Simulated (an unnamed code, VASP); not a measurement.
# Cross-check of CuF2 (CuF2 monolayer) between VASP and the unnamed code, part 3 of 3

One calculation is typed for both programs; each brings its own data sets. How far apart do they land? The cell is taken from a series of runs on this material, whose earlier steps may have relaxed, scaled, displaced or heated it; both programs get it as it stands.

VASP 6.6.1 and the unnamed code.

So far: The structure; the unnamed code: single point, LDA, DFT+U, pair 1; VASP: single point, LDA, DFT+U, pair 1; Side by side; What the set-up changes.

## Step 6: unnamed code: single point, LDA, DFT+U, pair 2

Level of this step: the unnamed code beside VASP: Kohn-Sham DFT, plane waves, LDA, DFT+U (unnamed code).

With cell and atoms fixed, the geometry can't cause a difference; cores, projectors, grids and the points listed under the comparison can.

The cell is taken from a series of runs on this material, whose earlier steps may have relaxed, scaled, displaced or heated it; both programs get it as it stands.

Contents of input.yaml:

```yaml
crystal:
  lattice:
    - [3.732798, 3.732798, 0.0]
    - [0.0, 11.198394, 0.0]
    - [0.0, 0.0, 15.0]
  atoms:
    - { symbol: Cu, position: [0.0, 0.0, 0.5], spin: 1.0 }
    - { symbol: Cu, position: [0.0, 0.333333333, 0.5], spin: 1.0 }
    - { symbol: Cu, position: [0.0, 0.666666667, 0.5], spin: 1.0 }
    - { symbol: F, position: [0.5, 0.833333333, 0.5] }
    - { symbol: F, position: [0.5, 0.166666667, 0.5] }
    - { symbol: F, position: [0.5, 0.5, 0.5] }
    - { symbol: F, position: [0.0, 0.166666667, 0.5] }
    - { symbol: F, position: [0.0, 0.5, 0.5] }
    - { symbol: F, position: [0.0, 0.833333333, 0.5] }
magnetization:
  spin_polarized: true
kpoints:
  mp_grid: { grid: [9, 6, 1] }
hamiltonian:
  xc: lda
  hubbard:
    sites:
      - { species: Cu, l: d, u_eff: 10.5 }
      - { site: 0, l: d, u_eff: 10.5, starting_ns: [{ spin: up, occupation_matrix: cu1_major }, { spin: down, occupation_matrix: cu1_minor }] }
      - { site: 1, l: d, u_eff: 10.5, starting_ns: [{ spin: up, occupation_matrix: cu1_major }, { spin: down, occupation_matrix: cu1_minor }] }
      - { site: 2, l: d, u_eff: 10.5, starting_ns: [{ spin: up, occupation_matrix: cu1_major }, { spin: down, occupation_matrix: cu1_minor }] }
    projectors: ortho-atomic
    occupation_matrices:
      cu1_major:
        matrix:
          - [0.989, 0.0, 0.0, 0.0, 0.0]
          - [0.0, 0.996, 0.0, 0.0, 0.0]
          - [0.0, 0.0, 0.996, 0.0, 0.0]
          - [0.0, 0.0, 0.0, 0.992, 0.0]
          - [0.0, 0.0, 0.0, 0.0, 0.995]
      cu1_minor:
        matrix:
          - [0.988, 0.0, 0.0, 0.0, 0.0]
          - [0.0, 0.997, 0.0, 0.0, 0.0]
          - [0.0, 0.0, 0.997, 0.0, 0.0]
          - [0.0, 0.0, 0.0, 0.186, 0.0]
          - [0.0, 0.0, 0.0, 0.0, 0.996]
scf:
  occupations: { method: fermi_dirac, width: 0.05 }
output:
  eigenvalues: true
```

On the command line:

```console
$ dft run input.yaml --threads 4 --pin off --max-ram 8192MiB --backend cpu --events-out ev --progress --plain --runs-dir out
```

Numbers of over 12 decimals in the logs are rounded to 6 here.

Log:

```text
[...]
Crystal: 9 atoms, lattice volume = 627.020 Å³
Basis set: ecut = 420 eV, 12229 PW (Γ)
Bands: 62, of which v1, the nominal top of the filled ones, is band 50 counted from 1 (49 counted from 0)
Symmetry: 24 space group operations
[...]
k-points: 20 of 54
[...]
Starting moments: Σ|m| = 3 μB on 3 of 9 sites
[...]
k-point 1 ↑: bands = [... 46 lower, -6.8585, -6.7783, -6.2851, -6.2478, -5.8772, -0.8000, 1.3053, 1.3226, ... 8 higher]
  k-point 2 ↑: bands = [... 46 lower, -6.8800, -6.7043, -6.4461, -6.0895, -5.6273, -0.4746, 0.6162, 1.4579, ... 8 higher]
  k-point 19 ↓: bands = [... 46 lower, -6.5266, -6.5266, -2.5091, -2.5091, -2.4559, 0.7026, 1.9575, 1.9735, ... 8 higher]
Occupation matrices written to <dir>
[key lines of the parts left out:]
SCF converged after 14 iterations
Magnetization: 3.0000 μB (51.0000 up, 48.0000 down)
Free energy (F): -24419.236928 eV
Fermi energy:    -4.482964 eV
```

The job ended after 36 s (4 threads of Arm Neoverse V2, shared host; peak memory 2 GiB).

## Step 7: VASP: single point, LDA, DFT+U, pair 2

The same cell, functional (in two slightly different forms), mesh and smearing now go to VASP, with its own data sets.

Contents of INCAR:

```
SYSTEM = CuF2
PREC = Accurate
ENCUT = 520
EDIFF = 1E-06
NELM = 200
ISMEAR = -1
SIGMA = 0.05
LREAL = .FALSE.
ALGO = Normal
GGA = PW92
NBANDS = 53
ISPIN = 2
MAGMOM = 0.83 0.83 0.83 0.07 0.07 0.07 0.07 0.07 0.07
LDAU = .TRUE.
LDAUTYPE = 2
LDAUL = 2 -1
LDAUU = 10.5 0
LDAUJ = 0 0
LDAUPRINT = 1
LASPH = .TRUE.
LMAXMIX = 4
LORBIT = 11
LWAVE = .FALSE.
LCHARG = .FALSE.
ISIF = 2
GGA_COMPAT = .FALSE.
KPAR = 2
```

Contents of POSCAR:

```
CuF2
1.0
    3.7327980000      3.7327980000      0.0000000000
    0.0000000000     11.1983940000      0.0000000000
    0.0000000000      0.0000000000     15.0000000000
Cu F
3 6
Direct
    0.0000000000      0.0000000000      0.5000000000
    0.0000000000      0.3333333333      0.5000000000
    0.0000000000      0.6666666667      0.5000000000
    0.5000000000      0.8333333333      0.5000000000
    0.5000000000      0.1666666667      0.5000000000
    0.5000000000      0.5000000000      0.5000000000
    0.0000000000      0.1666666667      0.5000000000
    0.0000000000      0.5000000000      0.5000000000
    0.0000000000      0.8333333333      0.5000000000
```

Contents of KPOINTS:

```
Automatic mesh
0
Gamma
9 6 1
0 0 0
```

PAW data sets: Cu and F (LDA family, release 64).

On the command line:

```console
$ mpirun -np 2 vasp_std
```

Log:

```text
[banner, memory and clock lines left out]
running    2 mpi-ranks, on    1 nodes
[...]
[... a notice as in an earlier step ...]

 LDA part: xc-table for (Slater(with rela. corr.)+PW92), standard interpolation
 POSCAR, INCAR and KPOINTS ok, starting setup
[...]
entering main loop
       N       E                     dE             d eps       ncg     rms          rms(c)
DAV:   1     0.827487752420E+03    0.82749E+03   -0.29004E+04  4240   0.116E+03
DAV:   2     0.134959943247E+03   -0.69253E+03   -0.64429E+03  5455   0.306E+02
DAV:   3    -0.259008579899E+02   -0.16086E+03   -0.15804E+03  5246   0.178E+02
DAV:   4    -0.342235978083E+02   -0.83227E+01   -0.83000E+01  5428   0.557E+01
[...]
DAV:  24    -0.337450769090E+02   -0.38302E-05   -0.93444E-08  3113   0.152E-03    0.187E-04
DAV:  25    -0.337450790489E+02   -0.21400E-05   -0.68651E-08  3058   0.149E-03    0.205E-04
DAV:  26    -0.337450792646E+02   -0.21567E-06   -0.23522E-08  3359   0.124E-03
   1 F= -.33745079E+02 E0= -.33745079E+02  d E =-.376289E-10  mag=     3.0000
```

From OUTCAR (step 7):

```text
  Total       -9.2748310     -9.2748310     -0.2460752      0.0008553      0.0000000      0.0000000
  in kB      -23.6992769    -23.6992769     -0.6287775      0.0021856      0.0000000      0.0000000
  external PRESSURE =     -16.0091104 kB  Pullay stress =       0.0000000 kB

 POSITION                                       TOTAL-FORCE (eV/Angst)
 -----------------------------------------------------------------------------------
      0.00000      0.00000      7.50000        -0.000000     -0.000000      0.000000
      0.00000      3.73280      7.50000        -0.000000      0.000000      0.000000
      0.00000      7.46560      7.50000        -0.000000      0.000000      0.000000
      1.86640     11.19839      7.50000        -0.000000      0.000000      0.000000
      1.86640      3.73280      7.50000         0.000000      0.000000     -0.000000
      1.86640      7.46560      7.50000        -0.000000      0.000000     -0.000000
      0.00000      1.86640      7.50000         0.000000      0.000000     -0.000000
      0.00000      5.59920      7.50000        -0.000000     -0.000000      0.000000
      0.00000      9.33199      7.50000        -0.000000      0.000000     -0.000000
 -----------------------------------------------------------------------------------
    total drift:                                0.000000      0.000000      0.000000

  FREE ENERGIE OF THE ION-ELECTRON SYSTEM (eV)
  ---------------------------------------------------
  free  energy   TOTEN  =       -33.7450792646 eV

  energy  without entropy=      -33.7450792646  energy(sigma->0) =      -33.74507926

 magnetization (x)
# of ion       s       p       d       tot
------------------------------------------
    1        0.007   0.008   0.895   0.910
    2        0.007   0.008   0.895   0.910
    3        0.007   0.008   0.895   0.910
    4        0.004   0.045   0.000   0.049
    5        0.004   0.045   0.000   0.049
    6        0.004   0.045   0.000   0.049
    7        0.004   0.045   0.000   0.049
    8        0.004   0.045   0.000   0.049
    9        0.004   0.045   0.000   0.049
--------------------------------------------------
tot          0.045   0.294   2.685   3.024

[... 1 part as in an earlier step ...]

[... 2 further parts left out ...]
[key lines of the parts left out:]
E-fermi :  -5.4630
```

## Step 8: Side by side

What differs besides the data sets and the points named for the pairs above, as far as they apply: the data sets hold 99 valence electrons in the unnamed code (on its default PAW (the set named soft_2) files) and 75 in VASP. Total energies have different zeros and are not compared.

Compared:

```csv
quantity,unnamed code,VASP,difference
gap on the k mesh (eV),2.103,3.486,-1.383
total moment (μB),3.00,3.00,0.00
moment on Cu1 (μB),0.83,0.91,-0.08
moment on Cu2 (μB),0.83,0.91,-0.08
moment on Cu3 (μB),0.83,0.91,-0.08
moment on F4 (μB),0.07,0.05,+0.02
moment on F5 (μB),0.07,0.05,+0.02
moment on F6 (μB),0.07,0.05,+0.02
moment on F7 (μB),0.07,0.05,+0.02
moment on F8 (μB),0.07,0.05,+0.02
```

A gap on the mesh is an upper bound, since the band edges may lie between its points. Where the cell holds vacuum, a pressure given here is an average over it and none of the material.

## Step 9: Results

```
difference in gap on the k mesh (single point, LDA, DFT+U, pair 1) : -0.76 eV
difference in gap on the k mesh (single point, LDA, DFT+U, pair 2) : -1.4 eV
```

The difference in gap on the k mesh is -1.4 eV (single point, LDA, DFT+U, pair 2). The data sets hold unlike numbers of valence electrons (99 in the unnamed code and 75 in VASP), so part of the differences may come from the potentials. Single point, LDA, DFT+U, pair 1, VASP with the data sets Cu_sv_GW and F and a cutoff of 610 eV: the difference in gap on the k mesh goes from -0.76 to -1.4 eV. What causes the difference of the single point, LDA, DFT+U, pair 2 pair stays open here. Pairs 1 and 2 hold one cell, so they aren't independent. How closely two codes agree says nothing of how well the functional describes the real material.

[Lines on the potential files, build, host, timing and source positions are cut from VASP's logs without a mark.]

[Logs are printed without paths, hosts, clocks, repeated set-up lines and the standing remarks that a program may print on its own settings, such as how far it seeks lower states.]

[Hosts, paths, dates, database ids (printed as entryN), source tags and the programs' standing remarks are cut or masked in the printed files.]

[VASP runs that did not converge can be left out without a line of their own.]
